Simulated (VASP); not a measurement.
**A VASP study of Fe (LDA): structure first, properties next**

Aim: relax Fe with LDA, compute its properties on that cell and hold them against experiment. The steps: full relaxation (LDA), second relaxation, single point with fields (LDA), band structure (LDA), total and projected DOS (LDA), core levels (LDA), independent-particle dielectric function (LDA) and field gradients at the nuclei (LDA). The start is a cell from a database of measured crystal structures.

Main program and level: VASP 6.6.1; LDA, spin-polarised from a ferromagnetic start (one magnetic atom a cell); plane waves and PAW (Fe).

**What experiment says.**

For Fe, bcc (commercial iron metal powder), “Abiotic ammonium formation in the presence of Ni-Fe metals and alloys and its implications for the Hadean nitrogen cycle” (2008, pmc:2430951) gives, by powder XRD, LeBail refinement: lattice constant a (cubic cell parameter a) 2.866 ± 0.001 Å [commercial metal powder; measurement temperature not stated].

Report form: the programs' logs are mostly left out.

The database entry behind the starting cell differs from later determinations by our own check (an axis about 0.7 % long against later determinations), so it need not match the best structure at ambient conditions.

### Step 1. Set-up

Before any relaxation, the start is as follows. It takes space group Im-3m (No. 229, cubic). Conventional cell: a = 2.886 Å, b = 2.886 Å, c = 2.886 Å, α = 90.00°, β = 90.00°, γ = 90.00°. Nearest to Fe lie 8 Fe at 2.50 Å.

As a file:

```
Fe
1.0
    -1.44300    1.44300    1.44300
     1.44300   -1.44300    1.44300
     1.44300    1.44300   -1.44300
Fe
1
Direct
  0.00000 0.00000 0.00000
```

### Step 2. Full relaxation (LDA)

Properties are meant for the cell that this level of theory prefers, so cell and atoms are relaxed first (ISIF = 3) until forces and stress are small; EDIFFG sets the threshold. LDA, the lowest rung, knows the local density alone.

INCAR reads:

```
SYSTEM = Fe
PREC = Accurate
ENCUT = 400
EDIFF = 1E-06
NELM = 100
ISMEAR = 1
SIGMA = 0.2
LREAL = .FALSE.
ALGO = Normal
GGA = CA
NBANDS = 10
ISPIN = 2
MAGMOM = 3
LMAXMIX = 4
LORBIT = 11
LWAVE = .FALSE.
LCHARG = .FALSE.
KPAR = 2
IBRION = 2
NSW = 60
ISIF = 3
EDIFFG = -0.01
```

POSCAR reads:

```
Fe
1.0
   -1.4430000000      1.4430000000      1.4430000000
    1.4430000000     -1.4430000000      1.4430000000
    1.4430000000      1.4430000000     -1.4430000000
Fe
1
Direct
    0.0000000000      0.0000000000      0.0000000000
```

KPOINTS reads:

```
Automatic mesh
0
Gamma
13 13 13
0 0 0
```

PAW data sets: Fe (LDA family, release 64).

Run with:

```
mpirun -np 2 vasp_std
```

It took 22 s on 2 MPI ranks of AMD EPYC 7R43, shared host; peak memory 0.19 GiB; 41 s of CPU time.

The cell holds one magnetic atom, so no antiferromagnetic order fits into it. After so large a change of volume the plane waves of the start cell no longer fit, so the final stress carries a basis-set error. The run keeps the 48 symmetry operations of its start, so it cannot find a distortion of lower symmetry.

Relaxation path:

```csv
step,energy less that of the first step (eV),largest force (eV/Å),pressure (GPa),volume (Å³)
1,0.0000,0.0000,-27.27,12.02
2,0.0896,0.0000,60.08,8.80
3,-0.1647,0.0000,-0.84,10.41
4,-0.1648,0.0000,-0.09,10.38
```

```csv
"conventional cell, symmetrised",before,after,change
a (Å),2.886,2.748,-4.8 %
b (Å),2.886,2.748,-4.8 %
c (Å),2.886,2.748,-4.8 %
volume (Å³/atom),12.02,10.38,-13.6 %
```

The relaxed structure:

```cif
data_structure
_symmetry_space_group_name_H-M 'P 1'
_symmetry_Int_Tables_number 1
_cell_length_a 2.3802
_cell_length_b 2.3802
_cell_length_c 2.3802
_cell_angle_alpha 109.471
_cell_angle_beta 109.471
_cell_angle_gamma 109.471
_cell_volume 10.38
loop_
_atom_site_label
_atom_site_type_symbol
_atom_site_fract_x
_atom_site_fract_y
_atom_site_fract_z
_atom_site_occupancy
Fe1 Fe 0.00000 0.00000 0.00000 1
```

Numbers from this step:

```
electrons                                         : 8
bands                                             : 10
irreducible k-points                              : 84
symmetry operations                               : 48
free energy (TOTEN)                               : -9.231 eV
energy at zero smearing                           : -9.231 eV
Fermi energy                                      : 6.795 eV
pressure                                          : -0.09474 GPa
moment of the cell, from the last line of the log : 1.990 μB
metallic                                          : yes
SCF cycles over all ionic steps                   : 40
```

Spin moment in the PAW sphere by atom:

```csv
atom,spin moment in the PAW sphere (μB)
Fe1,1.96
```

It ends with forces that vanish by symmetry and a pressure of -0.09 GPa. The volume lies -13.6 % from that of the database's start, which holds the thermal and zero-point expansion of its experiment. That is far more than a functional's usual error.

### Step 3. Second relaxation

The basis stayed that of the start cell while the cell moved. A rerun from the cell reached resets it; the error of the finite cutoff stays.

INCAR is that of step 2.

POSCAR reads:

```
Fe
1.0
   -1.3742204346      1.3742204346      1.3742204346
    1.3742204346     -1.3742204346      1.3742204346
    1.3742204346      1.3742204346     -1.3742204346
Fe
1
Direct
    0.0000000000      0.0000000000      0.0000000000
```

KPOINTS is that of step 2.

Run with:

```
mpirun -np 2 vasp_std
```

Wall time 24 s (2 MPI ranks); peak memory 0.18 GiB.

Little changed from the start: no atom moved by 0.005 Å and no cell edge by 0.1 %.

Numbers from this step:

```yaml
free_energy_toten: -9.227 eV
energy_at_zero_smearing: -9.227 eV
fermi_energy: 6.815 eV
pressure: 0.02702 GPa
moment_of_the_cell_from_the_last_line_of_the_log: 1.987 μB
scf_cycles_over_all_ionic_steps: 27
```

It ends with forces that vanish by symmetry and a pressure of 0.03 GPa. The volume moved by only 0.15 %, so the volume is settled.

### Step 4. Single point with fields (LDA)

A single point on the relaxed cell gives a clean self-consistent state, with density, ELF and potential written out.

Changes to INCAR since step 3:

```diff
@@ -16,7 +16,5 @@
 LWAVE = .FALSE.
-LCHARG = .FALSE.
-KPAR = 2
-IBRION = 2
-NSW = 60
-ISIF = 3
-EDIFFG = -0.01
+LCHARG = .TRUE.
+ISIF = 2
+LELF = .TRUE.
+LVHAR = .TRUE.
```

POSCAR reads:

```
Fe
1.0
   -1.3735385487      1.3735385487      1.3735385487
    1.3735385487     -1.3735385487      1.3735385487
    1.3735385487      1.3735385487     -1.3735385487
Fe
1
Direct
    0.0000000000      0.0000000000      0.0000000000
```

KPOINTS is that of step 3.

Run with:

```
mpirun -np 2 vasp_std
```

It took 14 s on 2 MPI ranks; peak memory 0.15 GiB; 25 s of CPU time.

With spin, VASP writes an ELF for each channel.

This step gave:

```
SCF cycles : 15
pressure   : 0.007805 GPa
```

Valence electrons inside each PAW sphere by angular momentum. Sphere charges, by row:

```csv
atom,s (e),p (e),d (e),tot (e)
Fe1,0.528,0.621,6.335,7.484
```

Spin density in the ac plane of the conventional cell at fractional y = 0.000, with atoms of Fe within 0.2 Å of it.

Values in e/Å³, 13 rows by 14 columns, each cell a mean:
```
2.7 2.2 1.5 0.7 0.2 0.1 0.0 0.0 0.0 0.1 0.3 0.9 1.6 2.4
1.8 1.4 0.8 0.4 0.1 0.0 0.0 0.0 0.0 0.0 0.1 0.5 1.0 1.6
0.9 0.7 0.3 0.1 0.0 0.0 0.0 0.0 0.0 0.0 0.0 0.2 0.4 0.7
0.3 0.2 0.1 0.0 0.0 0.0 0.0 0.0 0.0 0.0 0.0 0.0 0.1 0.2
0.1 0.0 0.0 0.0 0.0 0.0 0.0 0.0 0.0 0.0 0.0 0.0 0.0 0.0
0.0 0.0 0.0 0.0 0.0 0.0 0.0 0.0 0.0 0.0 0.0 0.0 0.0 0.0
0.0 0.0 0.0 0.0 0.0 0.0 0.0 0.0 0.0 0.0 0.0 0.0 0.0 0.0
0.0 0.0 0.0 0.0 0.0 0.0 0.0 0.0 0.0 0.0 0.0 0.0 0.0 0.0
0.2 0.1 0.1 0.0 0.0 0.0 0.0 0.0 0.0 0.0 0.0 0.0 0.1 0.2
0.7 0.5 0.2 0.1 0.0 0.0 0.0 0.0 0.0 0.0 0.0 0.1 0.3 0.5
1.6 1.2 0.7 0.3 0.1 0.0 0.0 0.0 0.0 0.0 0.1 0.3 0.8 1.3
2.5 2.1 1.3 0.6 0.2 0.0 0.0 0.0 0.0 0.1 0.3 0.8 1.5 2.2
3.1 2.6 1.7 0.9 0.3 0.1 0.0 0.0 0.0 0.1 0.4 1.1 1.9 2.7
```
Columns run along a (2.7 Å), rows up along c (2.7 Å), edges of the conventional cell, whose origin can differ from the input's. Atoms in or near the plane, at fractional coordinates: Fe at (0.00, 0.00).

ELF of down spins in the ac plane of the conventional cell at fractional y = 0.000, with atoms of Fe within 0.2 Å of it. It is the smooth field of the valence electrons, not physical close to the nuclei.

Values, 13 rows by 14 columns, each cell a mean:
```
0.00 0.01 0.02 0.05 0.12 0.23 0.37 0.44 0.35 0.20 0.10 0.04 0.01 0.00
0.01 0.02 0.05 0.12 0.19 0.29 0.42 0.48 0.40 0.27 0.17 0.10 0.05 0.01
0.03 0.06 0.12 0.21 0.29 0.38 0.47 0.51 0.46 0.36 0.27 0.19 0.11 0.05
0.09 0.13 0.20 0.30 0.39 0.45 0.49 0.51 0.49 0.45 0.36 0.27 0.19 0.12
0.21 0.25 0.31 0.39 0.46 0.49 0.48 0.49 0.49 0.49 0.45 0.37 0.30 0.24
0.39 0.41 0.45 0.49 0.50 0.48 0.46 0.45 0.46 0.49 0.50 0.49 0.44 0.40
0.42 0.43 0.47 0.51 0.51 0.49 0.46 0.45 0.46 0.49 0.51 0.50 0.46 0.42
0.27 0.31 0.36 0.44 0.48 0.49 0.48 0.47 0.47 0.49 0.47 0.41 0.35 0.29
0.11 0.15 0.22 0.32 0.41 0.47 0.50 0.51 0.49 0.46 0.38 0.29 0.20 0.14
0.04 0.08 0.15 0.23 0.32 0.41 0.49 0.51 0.47 0.39 0.30 0.22 0.13 0.07
0.01 0.03 0.07 0.14 0.22 0.32 0.44 0.49 0.41 0.29 0.20 0.13 0.06 0.02
0.00 0.01 0.02 0.06 0.13 0.24 0.38 0.45 0.35 0.22 0.11 0.05 0.02 0.01
0.01 0.00 0.01 0.03 0.09 0.20 0.35 0.44 0.32 0.17 0.07 0.02 0.01 0.00
```
Columns run along a (2.7 Å), rows up along c (2.7 Å), edges of the conventional cell, whose origin can differ from the input's. Atoms in or near the plane, at fractional coordinates: Fe at (0.00, 0.00).

Valence density in the ac plane of the conventional cell at fractional y = 0.000, with atoms of Fe within 0.2 Å of it. It is the smooth field of the valence electrons, not physical close to the nuclei.

Ten even steps from '_' (0.3 e/Å³) to '@' (8.0 e/Å³), each cell a mean:
```
%%##==..______________::==##
++==::..______________..--==
::....__________________....
____________________________
____________________________
____________________________
____________________________
____________________________
____________________________
....______________________..
==--::________________..::--
%%**==..______________::==##
@@%%++::______________::++%%
```
Columns run along a (2.7 Å), rows up along c (2.7 Å), edges of the conventional cell, whose origin can differ from the input's. Atoms in or near the plane, at fractional coordinates: Fe at (0.00, 0.00).

In this run the pressure is 0.01 GPa, small enough to go on.

### Step 5. Band structure (LDA)

Levels along the symmetry lines show where the bands peak and cross; KPOINTS_OPT computes them in the converged potential.

INCAR reads:

```
SYSTEM = Fe
PREC = Accurate
ENCUT = 400
EDIFF = 1E-06
NELM = 100
ISMEAR = 1
SIGMA = 0.2
LREAL = .FALSE.
ALGO = Normal
GGA = CA
NBANDS = 15
ISPIN = 2
MAGMOM = 1.954
LMAXMIX = 4
LORBIT = 11
LWAVE = .FALSE.
LCHARG = .FALSE.
KPAR = 2
```

POSCAR is that of step 4.

KPOINTS is that of step 4.

KPOINTS_OPT reads:

```
Line mode
16
Line-mode
Reciprocal
  0.00000000   0.00000000   0.00000000 GAMMA
  0.50000000  -0.50000000   0.50000000 H

  0.50000000  -0.50000000   0.50000000 H
  0.00000000   0.00000000   0.50000000 N

  0.00000000   0.00000000   0.50000000 N
  0.00000000   0.00000000   0.00000000 GAMMA

  0.00000000   0.00000000   0.00000000 GAMMA
  0.25000000   0.25000000   0.25000000 P

  0.25000000   0.25000000   0.25000000 P
  0.50000000  -0.50000000   0.50000000 H

  0.25000000   0.25000000   0.25000000 P
  0.00000000   0.00000000   0.50000000 N
```

Run with:

```
mpirun -np 2 vasp_std
```

It took 22 s on 2 MPI ranks; peak memory 0.19 GiB.

This step gave:

* SCF cycles: 13
* bands: 15
* Fermi energy: 6.814 eV
* pressure: 0.1637 GPa

Spin up. The electronic bands at the labelled points (eV, zero at the Fermi level; # counts the bands kept):

```csv
point,#2,#3,#4,#5,#6
Γ,-2.58,-2.58,-2.58,-1.02,-1.02
0.53 of the way,-3.53,-1.95,-1.95,-1.06,0.80
H,-5.46,0.24,0.24,0.24,10.35
0.53 of the way,-3.95,-2.35,-1.47,0.42,5.05
N,-3.85,-0.98,-0.78,0.29,0.56
0.47 of the way,-3.31,-2.71,-1.22,-0.99,-0.92
Γ,-2.58,-2.58,-2.58,-1.02,-1.02
0.47 of the way,-3.39,-3.39,-1.03,-1.03,-0.20
P,-3.68,-3.68,-0.74,-0.74,9.16
0.47 of the way,-3.85,-3.66,-0.58,-0.58,7.45
H,-5.46,0.24,0.24,0.24,10.35
jump to P,-3.68,-3.68,-0.74,-0.74,9.16
0.53 of the way,-3.93,-2.16,-0.87,-0.76,4.04
N,-3.85,-0.98,-0.78,0.29,0.56
```

Spin down. The electronic bands at the labelled points (eV, zero at the Fermi level; # counts the bands kept):

```csv
point,#1,#2,#3,#4,#5,#6
Γ,-8.81,-0.96,-0.96,-0.96,1.11,1.11
0.53 of the way,-4.15,-1.84,-0.36,-0.36,0.68,2.53
H,-4.01,-4.01,2.10,2.10,2.10,10.81
0.53 of the way,-3.38,-2.54,-0.79,0.22,2.29,6.08
N,-4.43,-2.38,0.68,1.03,1.40,2.44
0.47 of the way,-6.05,-1.78,-1.28,0.74,0.78,1.22
Γ,-8.81,-0.96,-0.96,-0.96,1.11,1.11
0.47 of the way,-5.61,-1.89,-1.89,1.06,1.06,1.49
P,-2.42,-2.42,-2.42,1.45,1.45,10.13
0.47 of the way,-2.46,-2.46,-2.28,1.27,1.27,8.53
H,-4.01,-4.01,2.10,2.10,2.10,10.81
jump to P,-2.42,-2.42,-2.42,1.45,1.45,10.13
0.53 of the way,-3.60,-2.53,-1.08,1.20,1.42,5.22
N,-4.43,-2.38,0.68,1.03,1.40,2.44
```

There is no gap at this level.

Spin up: of the bands kept, 4 cross the Fermi level on this path. Spin down: of the bands kept, 3 cross the Fermi level on this path.

### Step 6. Total and projected DOS (LDA)

A density of states needs more k-points than a total energy; ISMEAR = -5 takes tetrahedra, and LORBIT projects the states on the PAW spheres. The mesh is finer than in the run before.

Changes to INCAR since step 5:

```diff
@@ -5,3 +5,3 @@
 NELM = 100
-ISMEAR = 1
+ISMEAR = -5
 SIGMA = 0.2
@@ -18 +18,2 @@
 KPAR = 2
+NEDOS = 2001
```

POSCAR is that of step 5.

KPOINTS reads:

```
Automatic mesh
0
Gamma
20 20 20
0 0 0
```

Run with:

```
mpirun -np 2 vasp_std
```

Run time: 46 s. Hardware: 2 MPI ranks; peak memory 0.32 GiB; 89 s of CPU time.

With tetrahedra the forces and stress of a metal are not exact derivatives of the energy.

Numbers from this step:

```yaml
irreducible_k_points: 256
free_energy_toten: -9.225 eV
fermi_energy: 6.752 eV
pressure: -0.2735 GPa
moment_of_the_cell_from_the_last_line_of_the_log: 1.967 μB
dos_at_the_fermi_level: 0.9939 states/eV/cell
```

The density of states has structure finer than the step of the table below, so its rows give means over 0.5 eV, whole bins alone (the curve runs from -12.0 to 8.00 eV). Peaks (eV: height): total down -3.29: 0.824, -2.31: 1.42, 1.46: 3.45; total up -4.61: 1.05, -3.70: 1.85, -2.81: 1.49, -0.68: 2.99; Fe d up -4.61: 0.760, -3.70: 1.64, -2.81: 1.25, -0.68: 2.91; Fe d down -3.29: 0.604, -2.31: 1.23, 1.46: 3.37.

States under -12.0 eV and over 8.0 eV are left out. The density of states by energy, zero at the Fermi level; means over each step; values in states/eV/cell:

```csv
energy (eV),total down,total up,Fe d up,Fe d down
-9.5,0,0,0,0
-9.0,0,0.00767,0,0
-8.5,0.0122,0.0239,1.6e-5,0
-8.0,0.0263,0.0351,5.1e-4,3.9e-6
-7.5,0.0366,0.0462,0.00138,4.6e-4
-7.0,0.0467,0.0594,0.00357,0.00122
-6.5,0.0577,0.0776,0.00856,0.00267
-6.0,0.0713,0.111,0.0221,0.00567
-5.5,0.0904,0.301,0.150,0.0119
-5.0,0.122,0.610,0.409,0.0262
-4.5,0.230,0.752,0.562,0.0937
-4.0,0.388,0.530,0.450,0.220
-3.5,0.626,1.16,1.03,0.432
-3.0,0.435,1.07,0.894,0.332
-2.5,0.702,0.772,0.643,0.595
-2.0,1.04,0.370,0.306,0.889
-1.5,1.06,0.779,0.717,0.861
-1.0,0.684,1.72,1.65,0.562
-0.5,0.261,1.25,1.19,0.201
0.0,0.350,0.702,0.649,0.306
0.5,0.807,0.308,0.269,0.757
1.0,1.26,0.147,0.0991,1.22
1.5,1.58,0.140,0.0844,1.53
2.0,0.680,0.136,0.0750,0.638
2.5,0.215,0.130,0.0661,0.179
3.0,0.172,0.123,0.0589,0.126
3.5,0.157,0.116,0.0524,0.104
4.0,0.145,0.107,0.0460,0.0882
4.5,0.134,0.0983,0.0407,0.0761
5.0,0.122,0.0880,0.0350,0.0646
5.5,0.110,0.0772,0.0298,0.0553
6.0,0.0986,0.0670,0.0251,0.0466
6.5,0.0856,0.0530,0.0190,0.0385
7.0,0.0736,0.0355,0.0116,0.0314
7.5,0.0589,0.0255,0.00772,0.0238
```

The finer mesh and the other smearing move the Fermi level by -0.06 eV from the 13×13×13 run, one measure of the sampling error in the zero of the bands above.

### Step 7. Core levels (LDA)

ICORELEVEL = 1 prints the core eigenvalues in the potential of the ground state.

Changes to INCAR since step 6:

```diff
@@ -5,3 +5,3 @@
 NELM = 100
-ISMEAR = -5
+ISMEAR = 1
 SIGMA = 0.2
@@ -10,3 +10,3 @@
 GGA = CA
-NBANDS = 15
+NBANDS = 10
 ISPIN = 2
@@ -18,2 +18,2 @@
 KPAR = 2
-NEDOS = 2001
+ICORELEVEL = 1
```

POSCAR is that of step 6.

KPOINTS reads:

```
Automatic mesh
0
Gamma
13 13 13
0 0 0
```

Run with:

```
mpirun -np 2 vasp_std
```

The job ended after 13 s (2 MPI ranks; peak memory 0.16 GiB; 23 s of CPU time).

These are scalar-relativistic Kohn-Sham levels of the ground state, with no core hole, so they are not binding energies.

Numbers from this step:

```yaml
bands: 10
irreducible_k_points: 84
free_energy_toten: -9.227 eV
fermi_energy: 6.814 eV
pressure: 0.1778 GPa
moment_of_the_cell_from_the_last_line_of_the_log: 1.987 μB
```

Kohn-Sham core levels. Core levels, by row:

```csv
atom,shell,level below the Fermi level (eV)
Fe1,1s,6958
Fe1,2s,809.5
Fe1,2p,690.5
Fe1,3s,86.06
Fe1,3p,52.67
```

### Step 8. Independent-particle dielectric function (LDA)

LOPTICS sums transitions from filled to empty bands. The mesh is finer than in the run before. NBANDS is raised for it.

Changes to INCAR since step 7:

```diff
@@ -10,3 +10,3 @@
 GGA = CA
-NBANDS = 10
+NBANDS = 12
 ISPIN = 2
@@ -18,2 +18,4 @@
 KPAR = 2
-ICORELEVEL = 1
+LOPTICS = .TRUE.
+NEDOS = 1500
+CSHIFT = 0.1
```

POSCAR is that of step 7.

KPOINTS reads:

```
Automatic mesh
0
Gamma
20 20 20
0 0 0
```

Run with:

```
mpirun -np 2 vasp_std
```

Wall time 38 s (2 MPI ranks); peak memory 0.3 GiB.

These are independent-particle spectra without excitons or local fields, and fine structure depends on the mesh and on CSHIFT. The intraband (Drude) part is not in this spectrum.

Numbers from this step:

```yaml
bands: 12
irreducible_k_points: 256
free_energy_toten: -9.226 eV
energy_at_zero_smearing: -9.226 eV
fermi_energy: 6.745 eV
pressure: -0.1598 GPa
moment_of_the_cell_from_the_last_line_of_the_log: 1.976 μB
```

The imaginary dielectric function, xx by photon energy; read off at these points:

```csv
photon energy (eV),"imaginary dielectric function, xx"
0.0,0
0.4,40.2
1.0,39.1
2.0,28.6
3.0,24.7
4.0,11.3
5.0,4.72
6.0,4.39
7.0,5.30
8.0,2.48
9.0,1.69
10.0,2.36
11.0,2.85
12.0,2.24
13.0,1.88
14.0,2.03
15.0,1.65
16.0,1.57
17.0,1.35
18.0,1.23
19.0,1.35
20.0,1.38
21.0,1.51
22.0,1.46
23.0,1.24
24.0,0.997
```

Table of real dielectric function, xx by photon energy:

```csv
photon energy (eV),"real dielectric function, xx"
0.0,90.0
0.5,44.9
1.0,25.3
1.5,14.0
2.0,8.87
2.5,3.91
3.0,-1.23
3.5,-8.06
4.0,-8.94
4.5,-6.95
5.0,-4.19
5.5,-2.27
6.0,-2.20
6.5,-0.144
7.0,-2.63
7.5,-2.39
8.0,-1.68
8.5,-1.11
9.0,-0.397
9.5,0.325
10.0,0.575
10.5,0.246
11.0,0.556
11.5,0.119
12.0,-0.0298
12.5,0.125
13.0,0.351
13.5,0.536
14.0,0.399
14.5,0.335
15.0,0.205
15.5,0.118
16.0,0.0705
16.5,0.164
17.0,0.0163
17.5,0.228
18.0,0.222
18.5,0.322
19.0,0.427
19.5,0.387
20.0,0.347
20.5,0.367
21.0,0.237
21.5,0.273
22.0,0.0265
22.5,0.0529
23.0,-0.0364
23.5,-0.0613
24.0,-0.00122
24.5,-0.0186
```

### Step 9. Field gradients at the nuclei (LDA)

Field gradients probe how far the charge around each nucleus departs from cubic symmetry; LASPH keeps the non-spherical terms inside the spheres.

INCAR reads:

```
SYSTEM = Fe
PREC = Accurate
ENCUT = 400
EDIFF = 1E-07
NELM = 100
ISMEAR = 1
SIGMA = 0.2
LREAL = .FALSE.
ALGO = Normal
GGA = CA
NBANDS = 10
ISPIN = 2
MAGMOM = 1.954
LMAXMIX = 4
LORBIT = 11
LWAVE = .FALSE.
LCHARG = .FALSE.
KPAR = 2
LEFG = .TRUE.
LASPH = .TRUE.
```

POSCAR is that of step 8.

KPOINTS reads:

```
Automatic mesh
0
Gamma
13 13 13
0 0 0
```

Run with:

```
mpirun -np 2 vasp_std
```

Elapsed: 13 s, on 2 MPI ranks; peak memory 0.17 GiB.

Numbers from this step:

- SCF cycles: 15
- bands: 10
- irreducible k-points: 84
- free energy (TOTEN): -9.227 eV
- energy at zero smearing: -9.227 eV
- Fermi energy: 6.815 eV
- pressure: 0.004261 GPa
- moment of the cell, from the last line of the log: 1.987 μB

Electric field gradients, by row:

```csv
atom,Vxx (V/Å²),Vyy (V/Å²),Vzz (V/Å²),asymmetry
Fe1,-0.002,-0.002,0.003,-
```

All gradients vanish within the noise.

The run ends at a pressure of 0.00 GPa.

### Step 10. Results

| Quantity | Value |
| --- | --- |
| relaxed volume | 10.37 Å³/atom |
| relaxed conventional cell a, b, c | 2.747, 2.747, 2.747 Å |
| space group after relaxing, within 0.02 Å | Im-3m (No. 229) |
| moment of the cell (20×20×20 mesh) | 1.97 μB |
| largest site moment (20×20×20 mesh) | 1.93 μB on Fe1 |
| band gap | none, a metal |
| DOS at the Fermi level | 0.994 states/eV/cell |
| shallowest level of the frozen cores | Fe1 3p, 52.7 eV deep |
| largest field gradient Vzz | zero within the noise on all sites |

**Reading.** With LDA, Fe relaxes to 10.37 Å³/atom in space group Im-3m, comes out as a metal and keeps moments of up to 1.93 μB (20×20×20 mesh). Against the listed cell the volume lies -13.8 %. That is far more than a functional's usual error: the listed cell, the magnetic state or a missing interaction may be at fault. Band structure (LDA), spin up: Of the bands kept, 4 cross the Fermi level on this path. Band structure (LDA), spin down: Of the bands kept, 3 cross the Fermi level on this path. Only the typed magnetic starts were tried, so the magnetic ground state may differ and with it the other results. No search among competing phases was made. All values are for a static lattice at zero temperature.

Calculation against experiment:

```
              quantity  measured             LDA
lattice constant a (Å)     2.866  2.747 (-4.1 %)
```

Measured values from pmc:2430951 (2008).

Verdict: The lattice constant a is off by -4.1 %: a clear miss. The grades are ours: good and fair within 0.7 and 1.5 % for the lattice constant a. For lattice constants the calculation has a static lattice, without zero-point motion or thermal expansion.

[Lines on the potential files, build, host, timing and source positions are cut from VASP's logs without a mark.]

[Logs are printed without paths, hosts, clocks, repeated set-up lines and the standing remarks that a program may print on its own settings, such as how far it seeks lower states.]

[Hosts, paths, dates, database ids (printed as entryN), source tags and the programs' standing remarks are cut or masked in the printed files.]

[A measured line is paired with the nearest computed mode of its activity, which favours agreement.]

[In band tables of VASP the shares of atoms and orbitals are scaled to a sum of 1 inside the atoms' spheres.]
